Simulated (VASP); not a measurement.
# RbTeO3 (P1) in VASP: a series of runs

RbTeO3 is run at these levels: PBEsol; tasks: single point.

Program: VASP 6.6.1. These are calculated values, not measurements. Logs are shortened: lines on timing, memory, paths and dates and some standing lists are left out, and cuts for length are marked.

### Step 1. The cell of the first run

The typed cell holds 5 atoms: a = 4.172 Å, b = 4.172 Å, c = 4.172 Å, α = 90.00°, β = 90.00°, γ = 90.00°.

### Step 2. Single point, PBEsol

The input, INCAR:

```
SYSTEM = RbTeO3
PREC = Accurate
ENCUT = 520
EDIFF = 1E-6
ISMEAR = -1
SIGMA = 0.1
LREAL = .False.
LASPH = .True.
NELM = 80
ALGO = Normal
ISIF = 2
LWAVE = .False.
LCHARG = .False.
GGA = PS
NBANDS = 24
```

The input, KPOINTS:

```
Automatic mesh
0
Gamma
  5 5 5
  0 0 0
```

The input, POSCAR:

```
RbTeO3
1.0
    4.1723400000      0.0000000000      0.0000000000
    0.0000000000      4.1723400000      0.0000000000
    0.0000000000      0.0000000000      4.1723400000
Rb Te O
1 1 3
Direct
   -0.0055548841     -0.0049590656      0.0095837953
    0.4859813455      0.4971033007      0.4969833225
    0.4993744787      0.5003642198      0.0229049878
    0.4943174549      0.0079230726      0.5155189732
    0.0116310534      0.5095908731      0.5134514256
```

Potentials or basis: VASP PAW PBE potentials, release 64 (Rb_sv, Te, O).

Command:

```console
> cat potpaw_PBE.64/Rb_sv/POTCAR potpaw_PBE.64/Te/POTCAR potpaw_PBE.64/O/POTCAR > POTCAR
> mpirun -np 1 vasp_std > vasp.out
```

OUTCAR:

```text
SYSTEM = RbTeO3
   PREC = Accurate
   ENCUT = 520
   EDIFF = 1E-6
   ISMEAR = -1
   LREAL = .False.
   LASPH = .True.
   NELM = 80
   ISIF = 2
   GGA = PS

 ion  position               nearest neighbor table
   1  0.994  0.995  0.010-   5 2.90   5 2.92   3 2.92   4 2.93   4 2.93   3 2.95   3 2.95   4 2.97
                             4 2.97   3 2.98   5 2.98   5 3.01   2 3.56   2 3.57   2 3.60   2 3.61
   2  0.486  0.497  0.497-   3 1.98   5 1.98   4 2.04   4 2.13   5 2.19   3 2.20   1 3.56   1 3.57
                             1 3.60   1 3.61   1 3.62   1 3.63   1 3.66   1 3.67
   3  0.499  0.500  0.023-   2 1.98   2 2.20   1 2.92   1 2.95   1 2.95   1 2.98
   4  0.494  0.008  0.516-   2 2.04   2 2.13   1 2.93   1 2.93   1 2.97   1 2.97
   5  0.012  0.510  0.513-   2 1.98   2 2.19   1 2.90   1 2.92   1 2.98   1 3.01

  LATTYP: Found a simple cubic cell.
 ALAT       =     4.1723400000

  Lattice vectors:

 A1 = (   4.1723400000,   0.0000000000,   0.0000000000)
 A2 = (   0.0000000000,   4.1723400000,   0.0000000000)
 A3 = (   0.0000000000,   0.0000000000,   4.1723400000)

Analysis of symmetry for initial positions (statically):
=====================================================================
 Subroutine PRICEL returns:
 Original cell was already a primitive cell.

 Routine SETGRP: Setting up the symmetry group for a
 simple cubic supercell.

 Subroutine GETGRP returns: Found  1 space group operations
 (whereof  1 operations were pure point group operations)
 out of a pool of 48 trial point group operations.

The static configuration has the point symmetry C_1 .

Analysis of symmetry for dynamics (positions and initial velocities):
=====================================================================
 Subroutine PRICEL returns:
 Original cell was already a primitive cell.

 Routine SETGRP: Setting up the symmetry group for a
 simple cubic supercell.

 Subroutine GETGRP returns: Found  1 space group operations
 (whereof  1 operations were pure point group operations)
 out of a pool of 48 trial point group operations.

The dynamic configuration has the point symmetry C_1 .

 Subroutine INISYM returns: Found  1 space group operations
 (whereof  1 operations are pure point group operations),
 and found     1 'primitive' translations

----------------------------------------------------------------------------------------

                                     Primitive cell

[... 90 lines left out ...]
   ISPIN  =      1    spin polarized calculation?
   LNONCOLLINEAR =      F non collinear calculations
   LSORBIT =      F    spin-orbit coupling
   LASPH  =      T    aspherical Exc in radial PAW
   ENCUT  =  520.0 eV  38.22 Ry    6.18 a.u.   7.76  7.76  7.76*2*pi/ulx,y,z
   NELM   =     80;   NELMIN=  2; NELMDL= -5     # of ELM steps
   EDIFF  = 0.1E-05   stopping-criterion for ELM
   LREAL  =      F    real-space projection
   EDIFFG = 0.1E-04   stopping-criterion for IOM
   NSW    =      0    number of steps for IOM
   IBRION =     -1    ionic relax: 0-MD 1-quasi-New 2-CG
   NFREE  =      0    steps in history (QN), initial steepest desc. (CG)
   ISIF   =      2    stress and relaxation
   ISYM   =      2    0-nonsym 1-usesym 2-fastsym
   POTIM  = 0.5000    time-step for ionic-motion
   TEBEG  =    0.0;   TEEND  =   0.0 temperature during run
   PSTRESS=    0.0 pullay stress
   NELECT =      33.0000    total number of electrons
   NUPDOWN=      -1.0000    fix difference up-down
   EMIN   =  10.00;   EMAX   =-10.00  energy-range for DOS
   EFERMI =   0.00;   METHOD = LEGACY
   ISMEAR =    -1;   SIGMA  =   0.10  broadening in eV -4-tet -1-fermi 0-gaus
   EFERMI_NEDOS =   21; number of points for ismear=-14 and -15
   IALGO  =     38    algorithm
   IMIX   =      4    mixing-type and parameters
     AMIX     =   0.40;   BMIX     =  1.00
     AMIX_MAG =   1.60;   BMIX_MAG =  1.00
  volume/ion in A,a.u.               =      14.53        98.03
  Fermi-wavevector in a.u.,A,eV,Ry     =   1.258538  2.378293 21.550523  1.583919
  Thomas-Fermi vector in A             =   2.392143
   LORBIT       =      0    0 simple, 1 ext, 2 COOP (PROOUT), +10 PAW based schemes
   GGA     = PS    functional components
   LHFCALC =     F    Hartree Fock is set to
   AEXX    =    0.0000 exact exchange contribution
   IVDW    =     0    specifies the selected vdW correction
   LEPSILON=     F    determine dielectric tensor
   LRPA    =     F    only Hartree local field effects (RPA)
 non-spin polarized calculation
  energy-cutoff  :      520.00
  volume of cell :       72.63
 maximum number of plane-waves:      1961
   NGX = 15   NGY = 15   NGZ = 15

 number of electron      33.0000003 magnetization

 Free energy of the ion-electron system (eV)
  ---------------------------------------------------
  ext. energy  EPLUGINS =         0.00000000
  ---------------------------------------------------
  free energy    TOTEN  =       -26.42802256 eV

  energy without entropy =      -26.38050645  energy(sigma->0) =      -26.40426451

 E-fermi :   3.8540     XC(G=0): -10.6378

 val. band max:        3.8537651320   @ k =  -0.4000   0.2000   0.2000
 cond. band min:       3.8596811792   @ k =   0.2000   0.2000   0.4000
 fundamental gap:      0.0059160472
 Fermi energy:         3.8540184085

 k-point     1 :       0.0000    0.0000    0.0000
  band No.  band energies     occupation
      1     -20.4272      2.00000
      2     -15.6084      2.00000
      3     -12.9397      2.00000
      4     -12.8798      2.00000
      5      -4.9593      2.00000
      6      -4.9435      2.00000
[... 637 lines left out ...]
     23      13.3696      0.00000
     24      13.5261      0.00000

 [... further k-points ...]
[... 5 lines left out ...]
  --------------------------------------------------------------------------------------
  -------------------------------------------------------------------------------------
  Total       -0.9688318     -1.7489381     -0.8943530      0.0304321      0.0044407      0.0250086
  in kB      -21.3707555    -38.5785535    -19.7278821      0.6712793      0.0979533      0.5516462
  external PRESSURE =     -26.5590637 kB  Pullay stress =       0.0000000 kB

 VOLUME and BASIS-vectors are now :
 -----------------------------------------------------------------------------
  energy-cutoff  :      520.00
  volume of cell :       72.63
      direct lattice vectors                 reciprocal lattice vectors
     4.172340000  0.000000000  0.000000000     0.239673660  0.000000000  0.000000000
     0.000000000  4.172340000  0.000000000     0.000000000  0.239673660  0.000000000
     0.000000000  0.000000000  4.172340000     0.000000000  0.000000000  0.239673660

 POSITION                                       TOTAL-FORCE (eV/Angst)
 -----------------------------------------------------------------------------------
      4.14916      4.15165      0.03999        -0.037198      0.104705     -0.056813
      2.02768      2.07408      2.07358        -0.078866     -0.097310      0.005259
      2.08356      2.08769      0.09557         0.019303      0.012411      0.098949
      2.06246      0.03306      2.15092         0.083042      0.082747     -0.039441
      0.04853      2.12619      2.14229         0.013719     -0.102553     -0.007954
 -----------------------------------------------------------------------------------
    total drift:                                0.000003      0.000081      0.000160

  FREE ENERGIE OF THE ION-ELECTRON SYSTEM (eV)
  ---------------------------------------------------
  free  energy   TOTEN  =       -26.4280225626 eV

  energy  without entropy=      -26.3805064477  energy(sigma->0) =      -26.40426451
```

Wall time 81 s (1 thread of Intel Xeon Platinum 8488C (Sapphire Rapids), shared host); peak memory 0.23 GiB.

What came out:

```yaml
Free_energy: -26.4280 eV
Pressure: -2.7 GPa
Largest_force: 0.125 eV/Å
Band_gap_on_the_k_mesh: zero (an odd number of electrons rules out a gap without spin polarisation)
```

Forces in eV/Å, atoms in the order of the input:
```
Rb  -0.037  0.105 -0.057
Te  -0.079 -0.097  0.005
O    0.019  0.012  0.099
O    0.083  0.083 -0.039
O    0.014 -0.103 -0.008
```

Caveat: the PAW data sets were made with another functional, which shifts forces and pressure a little; spin-orbit coupling is left out, which moves the levels of the heavy elements; an odd number of electrons without spin polarisation forces a metal; a magnetic or distorted state may lie lower.

### Step 3. Single point, PBEsol

The input, INCAR:

```
ALGO     = Normal         # electronic algorithm
EDIFF    = 1E-6           # SCF threshold, eV
ENCUT    = 520            # plane-wave cutoff, eV
GGA      = PS             # functional
ISIF     = 2              # what is computed and relaxed
ISMEAR   = -1             # smearing method
LASPH    = True           # aspherical terms in the spheres
LCHARG   = False          # write CHGCAR
LREAL    = False          # projectors in reciprocal space
LWAVE    = False          # write WAVECAR
NBANDS   = 24             # bands
NELM     = 100            # most SCF steps
PREC     = Accurate       # precision mode
SIGMA    = 0.1            # smearing width, eV
```

The input, KPOINTS:

```
k-points
0
Gamma
  5 5 5
```

The input, POSCAR:

```
RbTeO3
1.0
    4.1723400000      0.0000000000      0.0000000000
    0.0000000000      4.1723400000      0.0000000000
    0.0000000000      0.0000000000      4.1723400000
Rb Te O
1 1 3
Direct
   -0.0061901908     -0.0047039347      0.0093408074
    0.4835916513      0.4961079002      0.4938769278
    0.4975892806      0.5033825259      0.0253203150
    0.4959867028      0.0088441615      0.5153910585
    0.0147730046      0.5063923325      0.5145146953
```

Potentials or basis: VASP PAW PBE potentials, release 64 (Rb_sv, Te, O).

Command:

```console
> cat potpaw_PBE.64/Rb_sv/POTCAR potpaw_PBE.64/Te/POTCAR potpaw_PBE.64/O/POTCAR > POTCAR
> mpirun -np 1 vasp_std > vasp.out
```

OUTCAR:

```text
EDIFF = 1E-6
   ENCUT = 520
   GGA = PS
   ISIF = 2
   ISMEAR = -1
   LASPH = True
   LREAL = False
   NELM = 100
   PREC = Accurate

 ion  position               nearest neighbor table
   1  0.994  0.995  0.009-   5 2.90   3 2.92   4 2.93   5 2.93   3 2.94   4 2.94   4 2.96   3 2.96
                             5 2.97   4 2.98   3 2.99   5 3.00   2 3.55   2 3.55   2 3.60   2 3.60
   2  0.484  0.496  0.494-   3 1.96   5 1.96   4 2.04   4 2.14   3 2.22   5 2.22   1 3.55   1 3.55
                             1 3.60   1 3.60   1 3.62   1 3.63   1 3.67   1 3.68
   3  0.498  0.503  0.025-   2 1.96   2 2.22   1 2.92   1 2.94   1 2.96   1 2.99
   4  0.496  0.009  0.515-   2 2.04   2 2.14   1 2.93   1 2.94   1 2.96   1 2.98
   5  0.015  0.506  0.515-   2 1.96   2 2.22   1 2.90   1 2.93   1 2.97   1 3.00

  LATTYP: Found a simple cubic cell.
 ALAT       =     4.1723400000

  Lattice vectors:

 A1 = (   4.1723400000,   0.0000000000,   0.0000000000)
 A2 = (   0.0000000000,   4.1723400000,   0.0000000000)
 A3 = (   0.0000000000,   0.0000000000,   4.1723400000)

Analysis of symmetry for initial positions (statically):
=====================================================================
 Subroutine PRICEL returns:
 Original cell was already a primitive cell.

 Routine SETGRP: Setting up the symmetry group for a
 simple cubic supercell.

 Subroutine GETGRP returns: Found  1 space group operations
 (whereof  1 operations were pure point group operations)
 out of a pool of 48 trial point group operations.

The static configuration has the point symmetry C_1 .

Analysis of symmetry for dynamics (positions and initial velocities):
=====================================================================
 Subroutine PRICEL returns:
 Original cell was already a primitive cell.

 Routine SETGRP: Setting up the symmetry group for a
 simple cubic supercell.

 Subroutine GETGRP returns: Found  1 space group operations
 (whereof  1 operations were pure point group operations)
 out of a pool of 48 trial point group operations.
[... 122 lines left out ...]
   ISMEAR =    -1;   SIGMA  =   0.10  broadening in eV -4-tet -1-fermi 0-gaus
   EFERMI_NEDOS =   21; number of points for ismear=-14 and -15
   IALGO  =     38    algorithm
   IMIX   =      4    mixing-type and parameters
     AMIX     =   0.40;   BMIX     =  1.00
     AMIX_MAG =   1.60;   BMIX_MAG =  1.00
  volume/ion in A,a.u.               =      14.53        98.03
  Fermi-wavevector in a.u.,A,eV,Ry     =   1.258538  2.378293 21.550523  1.583919
  Thomas-Fermi vector in A             =   2.392143
   LORBIT       =      0    0 simple, 1 ext, 2 COOP (PROOUT), +10 PAW based schemes
   GGA     = PS    functional components
   LHFCALC =     F    Hartree Fock is set to
   AEXX    =    0.0000 exact exchange contribution
   IVDW    =     0    specifies the selected vdW correction
   LEPSILON=     F    determine dielectric tensor
   LRPA    =     F    only Hartree local field effects (RPA)
 non-spin polarized calculation
  energy-cutoff  :      520.00
  volume of cell :       72.63
 maximum number of plane-waves:      1961
   NGX = 15   NGY = 15   NGZ = 15

 number of electron      33.0000003 magnetization

 Free energy of the ion-electron system (eV)
  ---------------------------------------------------
  ext. energy  EPLUGINS =         0.00000000
  ---------------------------------------------------
  free energy    TOTEN  =       -26.43039190 eV

  energy without entropy =      -26.38364805  energy(sigma->0) =      -26.40701997

 E-fermi :   3.8574     XC(G=0): -10.6338

 val. band max:        3.8571335391   @ k =   0.2000   0.2000   0.4000
 cond. band min:       3.8583842782   @ k =  -0.4000   0.2000   0.2000
 fundamental gap:      0.0012507391
 Fermi energy:         3.8574372751

 k-point     1 :       0.0000    0.0000    0.0000
  band No.  band energies     occupation
      1     -20.4395      2.00000
      2     -15.6498      2.00000
      3     -12.9819      2.00000
      4     -12.8948      2.00000
      5      -4.9699      2.00000
      6      -4.9484      2.00000
[... 637 lines left out ...]
     23      13.3665      0.00000
     24      13.5261      0.00000

 [... further k-points ...]
[... 5 lines left out ...]
  --------------------------------------------------------------------------------------
  -------------------------------------------------------------------------------------
  Total       -0.4731350     -1.6798189     -0.3871153      0.0116587      0.0223261      0.0155058
  in kB      -10.4365400    -37.0539050     -8.5390960      0.2571701      0.4924746      0.3420314
  external PRESSURE =     -18.6765137 kB  Pullay stress =       0.0000000 kB

 VOLUME and BASIS-vectors are now :
 -----------------------------------------------------------------------------
  energy-cutoff  :      520.00
  volume of cell :       72.63
      direct lattice vectors                 reciprocal lattice vectors
     4.172340000  0.000000000  0.000000000     0.239673660  0.000000000  0.000000000
     0.000000000  4.172340000  0.000000000     0.000000000  0.239673660  0.000000000
     0.000000000  0.000000000  4.172340000     0.000000000  0.000000000  0.239673660

 POSITION                                       TOTAL-FORCE (eV/Angst)
 -----------------------------------------------------------------------------------
      4.14651      4.15271      0.03897        -0.044395      0.091760     -0.073756
      2.01771      2.06993      2.06062        -0.006439     -0.092771      0.095845
      2.07611      2.10028      0.10564         0.056163     -0.020204      0.019455
      2.06943      0.03690      2.15039         0.074984      0.076165     -0.031877
      0.06164      2.11284      2.14673        -0.080313     -0.054950     -0.009667
 -----------------------------------------------------------------------------------
    total drift:                               -0.000007      0.000047      0.000041

  FREE ENERGIE OF THE ION-ELECTRON SYSTEM (eV)
  ---------------------------------------------------
  free  energy   TOTEN  =       -26.4303918981 eV

  energy  without entropy=      -26.3836480501  energy(sigma->0) =      -26.40701997
```

OSZICAR:

```text
N       E                     dE             d eps       ncg     rms          rms(c)
DAV:   1     0.179204453182E+03    0.17920E+03   -0.16712E+04  3024   0.128E+03
DAV:   2    -0.205931388326E+02   -0.19980E+03   -0.19206E+03  4080   0.263E+02
DAV:   3    -0.310507547251E+02   -0.10458E+02   -0.10382E+02  4040   0.608E+01
DAV:   4    -0.312674646980E+02   -0.21671E+00   -0.21661E+00  4248   0.796E+00
DAV:   5    -0.312691583689E+02   -0.16937E-02   -0.16936E-02  4056   0.653E-01    0.241E+01
DAV:   6    -0.265984632549E+02    0.46707E+01   -0.15075E+01  3424   0.255E+01    0.123E+01
DAV:   7    -0.264926117570E+02    0.10585E+00   -0.12235E+00  3536   0.664E+00    0.142E+01
DAV:   8    -0.264671249150E+02    0.25487E-01   -0.32072E-02  3928   0.114E+00    0.123E+01
DAV:   9    -0.264337008597E+02    0.33424E-01   -0.74932E-02  3656   0.191E+00    0.106E+00
DAV:  10    -0.264304039975E+02    0.32969E-02   -0.11799E-02  3656   0.719E-01    0.140E+00
DAV:  11    -0.264303738363E+02    0.30161E-04   -0.12178E-03  3864   0.229E-01    0.641E-01
DAV:  12    -0.264304039371E+02   -0.30101E-04   -0.12996E-04  3664   0.719E-02    0.543E-02
DAV:  13    -0.264303960819E+02    0.78552E-05   -0.92788E-06  3952   0.240E-02    0.368E-02
DAV:  14    -0.264303922250E+02    0.38569E-05   -0.71090E-06  3856   0.196E-02    0.759E-03
DAV:  15    -0.264303918981E+02    0.32689E-06   -0.14622E-06  2216   0.823E-03
   1 F= -.26430392E+02 E0= -.26407020E+02  d E =-.467438E-01
```

Wall time 74 s (1 thread of Intel Xeon Platinum 8488C (Sapphire Rapids), shared host); peak memory 0.24 GiB.

Results:

- Free energy: -26.4304 eV
- Pressure: -1.9 GPa
- Largest force: 0.134 eV/Å
- Band gap on the k mesh: zero (an odd number of electrons rules out a gap without spin polarisation)

Forces on the atoms (eV/Å):
```
Rb  -0.044  0.092 -0.074
Te  -0.006 -0.093  0.096
O    0.056 -0.020  0.019
O    0.075  0.076 -0.032
O   -0.080 -0.055 -0.010
```

Caveat: the PAW data sets were made with another functional, which shifts forces and pressure a little; spin-orbit coupling is left out, which moves the levels of the heavy elements; an odd number of electrons without spin polarisation forces a metal; a magnetic or distorted state may lie lower.
